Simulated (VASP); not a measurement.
# ZrTaTe4 (P-3m1) in VASP: further runs, part 2 of 2

VASP 6.6.1. The steps go on from the part before.

**4. Single point, PBEsol+U, collinear spin**

INCAR reads:

```
SYSTEM = ZrTaTe4
PREC = Accurate
ENCUT = 500
EDIFF = 1E-6
ISMEAR = 0
SIGMA = 0.05
LREAL = .False.
LASPH = .True.
NELM = 200
ALGO = Normal
ISIF = 2
LWAVE = .False.
LCHARG = .False.
ISPIN = 2
MAGMOM = 1.06 -0.16 0 0 -0.16 0
LORBIT = 11
LMAXMIX = 4
LDAU = .True.
LDAUTYPE = 2
LDAUL = 2 -1 -1
LDAUU = 5 0 0
LDAUJ = 0 0 0
LDAUPRINT = 1
GGA = PS
NBANDS = 36
GGA_COMPAT = .False.
```

KPOINTS reads:

```
regular mesh
0
Gamma
  6 6 2
  0 0 0
```

POSCAR reads:

```
ZrTaTe4
1.0
    3.8325258200      0.0000000000      0.0000000000
   -1.9162629100      3.3190647200      0.0000000000
    0.0000000000      0.0000000000     14.5082059000
Ta Te Zr
1 4 1
Direct
    0.0000000000      0.0000000000      0.0000000000
    0.3333333333      0.6666666667      0.8780300000
    0.3333333333      0.6666666667      0.3713200000
    0.6666666667      0.3333333333      0.6286800000
    0.6666666667      0.3333333333      0.1219700000
    0.0000000000      0.0000000000      0.5000000000
```

Potentials or basis: VASP PAW PBE potentials, release 64 (Ta_pv, Te, Zr_sv).

The run is started by

```
cat potpaw_PBE.64/Ta_pv/POTCAR potpaw_PBE.64/Te/POTCAR potpaw_PBE.64/Zr_sv/POTCAR > POTCAR
mpirun -np 1 vasp_std > vasp.out
```

OUTCAR:

```text
SYSTEM = ZrTaTe4
   PREC = Accurate
   ENCUT = 500
   EDIFF = 1E-6
   ISMEAR = 0
   LREAL = .False.
   LASPH = .True.
   NELM = 200
   ISIF = 2
   ISPIN = 2
   LORBIT = 11
   GGA = PS

 ion  position               nearest neighbor table
   1  0.000  0.000  0.000-   2 2.83   5 2.83   5 2.83   2 2.83   5 2.83   2 2.83
   2  0.333  0.667  0.878-   1 2.83   1 2.83   1 2.83
   3  0.333  0.667  0.371-   6 2.90   6 2.90   6 2.90
   4  0.667  0.333  0.629-   6 2.90   6 2.90   6 2.90
   5  0.667  0.333  0.122-   1 2.83   1 2.83   1 2.83
   6  0.000  0.000  0.500-   3 2.90   4 2.90   4 2.90   3 2.90   4 2.90   3 2.90

  LATTYP: Found a hexagonal cell.
 ALAT       =     3.8325258200
 C/A-ratio  =     3.7855468120

  Lattice vectors:

 A1 = (   3.8325258200,   0.0000000000,   0.0000000000)
 A2 = (  -1.9162629100,   3.3190647200,   0.0000000000)
 A3 = (   0.0000000000,   0.0000000000,  14.5082059000)

Analysis of symmetry for initial positions (statically):
=====================================================================
 Subroutine PRICEL returns:
 Original cell was already a primitive cell.

 Routine SETGRP: Setting up the symmetry group for a
 hexagonal supercell.

 Subroutine GETGRP returns: Found 12 space group operations
 (whereof 12 operations were pure point group operations)
 out of a pool of 24 trial point group operations.

The static configuration has the point symmetry D_3d.

Analysis of symmetry for dynamics (positions and initial velocities):
=====================================================================
 Subroutine PRICEL returns:
 Original cell was already a primitive cell.

 Routine SETGRP: Setting up the symmetry group for a
 hexagonal supercell.

 Subroutine GETGRP returns: Found 12 space group operations
 (whereof 12 operations were pure point group operations)
 out of a pool of 24 trial point group operations.

The dynamic configuration has the point symmetry D_3d.

Analysis of structural, dynamic, and magnetic symmetry:
=====================================================================
 Subroutine PRICEL returns:
 Original cell was already a primitive cell.

 Routine SETGRP: Setting up the symmetry group for a
 hexagonal supercell.

 Subroutine GETGRP returns: Found 12 space group operations
 (whereof 12 operations were pure point group operations)
 out of a pool of 24 trial point group operations.

The overall configuration has the point symmetry D_3d.

 Subroutine INISYM returns: Found 12 space group operations
 (whereof 12 operations are pure point group operations),
 and found     1 'primitive' translations

[... 149 lines left out ...]
 -0.0000  0.2137 -0.0000  0.0000  0.0532
  0.0000 -0.0000  0.0974 -0.0000 -0.0000
  0.0532  0.0000 -0.0000  0.2137  0.0000
  0.0000  0.0532 -0.0000  0.0000  0.1426

 occupancies and eigenvectors

  o =  0.0974  v =  0.0000  0.0000  0.0000  0.0000  0.0000  0.0000  0.0000 -1.0000 -0.0000 -0.0000      0.0000  0.0000  0.0000  0.0000  0.0000  0.0000  0.0000  0.0000  0.0000  0.0000
  o =  0.1142  v =  0.0000  0.0000  0.0000  0.0000  0.0000  0.0000 -0.4715 -0.0000 -0.0000  0.8819      0.0000  0.0000  0.0000  0.0000  0.0000  0.0000  0.0000  0.0000  0.0000  0.0000
  o =  0.1142  v =  0.0000  0.0000  0.0000  0.0000  0.0000 -0.8819 -0.0000 -0.0000  0.4715  0.0000      0.0000  0.0000  0.0000  0.0000  0.0000  0.0000  0.0000  0.0000  0.0000  0.0000
  o =  0.2114  v = -0.0000  0.1171  0.0000 -0.0000  0.9931  0.0000  0.0000  0.0000  0.0000  0.0000      0.0000  0.0000  0.0000  0.0000  0.0000  0.0000  0.0000  0.0000  0.0000  0.0000
  o =  0.2114  v =  0.9931  0.0000  0.0000  0.1171  0.0000  0.0000  0.0000  0.0000  0.0000  0.0000      0.0000  0.0000  0.0000  0.0000  0.0000  0.0000  0.0000  0.0000  0.0000  0.0000
  o =  0.2166  v =  0.0000 -0.0000  1.0000  0.0000 -0.0000  0.0000  0.0000  0.0000  0.0000  0.0000      0.0000  0.0000  0.0000  0.0000  0.0000  0.0000  0.0000  0.0000  0.0000  0.0000
  o =  0.2421  v =  0.0000  0.0000  0.0000  0.0000  0.0000  0.0000  0.8819 -0.0000  0.0000  0.4715      0.0000  0.0000  0.0000  0.0000  0.0000  0.0000  0.0000  0.0000  0.0000  0.0000
  o =  0.2421  v =  0.0000  0.0000  0.0000  0.0000  0.0000  0.4715 -0.0000  0.0000  0.8819 -0.0000      0.0000  0.0000  0.0000  0.0000  0.0000  0.0000  0.0000  0.0000  0.0000  0.0000
  o =  0.3083  v =  0.0000 -0.9931 -0.0000 -0.0000  0.1171  0.0000  0.0000  0.0000  0.0000  0.0000      0.0000  0.0000  0.0000  0.0000  0.0000  0.0000  0.0000  0.0000  0.0000  0.0000
  o =  0.3083  v = -0.1171 -0.0000 -0.0000  0.9931  0.0000  0.0000  0.0000  0.0000  0.0000  0.0000      0.0000  0.0000  0.0000  0.0000  0.0000  0.0000  0.0000  0.0000  0.0000  0.0000

 number of electron      46.9999999 magnetization       0.5518355

 Free energy of the ion-electron system (eV)
  ---------------------------------------------------
  ext. energy  EPLUGINS =         0.00000000
  ---------------------------------------------------
  free energy    TOTEN  =       -34.89450028 eV

  energy without entropy =      -34.88828213  energy(sigma->0) =      -34.89139120

 E-fermi :   5.7449     XC(G=0):  -9.5692

 val. band max:        5.7401516979   @ k =   0.3333   0.1667   0.0000
 cond. band min:       5.7564463416   @ k =   0.3333   0.1667   0.5000
 fundamental gap:      0.0162946436
 Fermi energy:         5.7448752801

 spin component 1

 k-point     1 :       0.0000    0.0000    0.0000
  band No.  band energies     occupation
      1     -43.4456      1.00000
      2     -30.9693      1.00000
      3     -30.9693      1.00000
      4     -30.8554      1.00000
      5     -21.5193      1.00000
      6     -21.4481      1.00000
[... 521 lines left out ...]
     34       9.4937      0.00000
     35      10.4731      0.00000
 Fermi energy:         5.7448752801

 spin component 2

 k-point     1 :       0.0000    0.0000    0.0000
  band No.  band energies     occupation
      1     -43.4426      1.00000
      2     -30.6983      1.00000
      3     -30.6983      1.00000
      4     -30.5365      1.00000
      5     -21.5151      1.00000
      6     -21.4448      1.00000
[... 521 lines left out ...]
     34       9.7447      0.00000
     35      10.4828      0.00000
 [bands above 35 left out]

------------------------ aborting loop because EDIFF is reached ----------------------------------------

  FORCE on cell =-STRESS in cart. coord.  units (eV):
  Direction    XX          YY          ZZ          XY          YZ          ZX
  --------------------------------------------------------------------------------------
  -------------------------------------------------------------------------------------
  Total       -1.3122947     -1.3122947     -2.0882479      0.0000000     -0.0000000     -0.0000000
  in kB      -11.3927204    -11.3927204    -18.1291783      0.0000000     -0.0000000     -0.0000000
  external PRESSURE =     -13.6382063 kB  Pullay stress =       0.0000000 kB

 VOLUME and BASIS-vectors are now :
 -----------------------------------------------------------------------------
  energy-cutoff  :      500.00
  volume of cell :      184.55
      direct lattice vectors                 reciprocal lattice vectors
     3.832525820  0.000000000  0.000000000     0.260924530  0.150644848  0.000000000
    -1.916262910  3.319064720  0.000000000     0.000000000  0.301289696  0.000000000
     0.000000000  0.000000000 14.508205900     0.000000000  0.000000000  0.068926510

 POSITION                                       TOTAL-FORCE (eV/Angst)
 -----------------------------------------------------------------------------------
      0.00000      0.00000      0.00000        -0.000000      0.000000      0.000000
     -0.00000      2.21271     12.73864        -0.000000     -0.000000     -0.117198
     -0.00000      2.21271      5.38719        -0.000000     -0.000000      0.248667
      1.91626      1.10635      9.12102         0.000000      0.000000     -0.248667
      1.91626      1.10635      1.76957         0.000000      0.000000      0.117198
      0.00000      0.00000      7.25410        -0.000000      0.000000      0.000000
 -----------------------------------------------------------------------------------
    total drift:                               -0.000000     -0.000000      0.000000

  FREE ENERGIE OF THE ION-ELECTRON SYSTEM (eV)
  ---------------------------------------------------
  free  energy   TOTEN  =       -34.8945002815 eV

  energy  without entropy=      -34.8882821259  energy(sigma->0) =      -34.89139120

 total charge

# of ion       s       p       d       tot
------------------------------------------
    1        0.314   6.148   2.031   8.493
    2        1.382   1.992   0.050   3.425
    3        1.377   2.022   0.033   3.433
    4        1.377   2.022   0.033   3.433
    5        1.382   1.992   0.050   3.425
    6        2.161   5.986   1.554   9.701
--------------------------------------------------
tot          7.993  20.163   3.752  31.908

 magnetization (x)

# of ion       s       p       d       tot
------------------------------------------
    1        0.012   0.004   0.441   0.456
    2       -0.001  -0.041   0.005  -0.037
    3        0.000  -0.001   0.000  -0.001
    4        0.000  -0.001   0.000  -0.001
    5       -0.001  -0.041   0.005  -0.037
    6        0.000  -0.000   0.005   0.005
--------------------------------------------------
tot          0.011  -0.081   0.456   0.386
```

Wall time 6.9 min (1 thread of Oxide Virtual Turin-like, shared host); peak memory 0.39 GiB.

Results:

* Free energy: -34.8945 eV
* Pressure: -1.4 GPa
* Largest force: 0.249 eV/Å
* Net moment: 0.55 μB per cell
* Site moments: Ta +0.46; Te -0.04, -0.00 (each value once); Zr +0.01 μB
* Valence electrons inside the program's atomic spheres: Ta 8.49; Te 3.42, 3.43 (each value once); Zr 9.70

Forces on the atoms (eV/Å):
```
Ta   0.000  0.000  0.000
Te   0.000  0.000 -0.117
Te   0.000  0.000  0.249
Te   0.000  0.000 -0.249
Te   0.000  0.000  0.117
Zr   0.000  0.000  0.000
```

Eigenvalues of the final occupation matrices:
```tsv
site	spin	trace	eigenvalues
site 1 d	1	1.26	0.21 0.21 0.22 0.31 0.31
site 1 d	2	0.81	0.10 0.11 0.11 0.24 0.24
```

Caveat: a moment this small can come from the mesh or the smearing; the PAW data sets were made with another functional, which shifts forces and pressure a little; spin-orbit coupling is left out, which moves the levels of the heavy elements; this functional lacks dispersion, which binds layers or chains, so the pressure and a relaxed spacing across them are unreliable; the U is typed as a test and isn't derived for this compound.
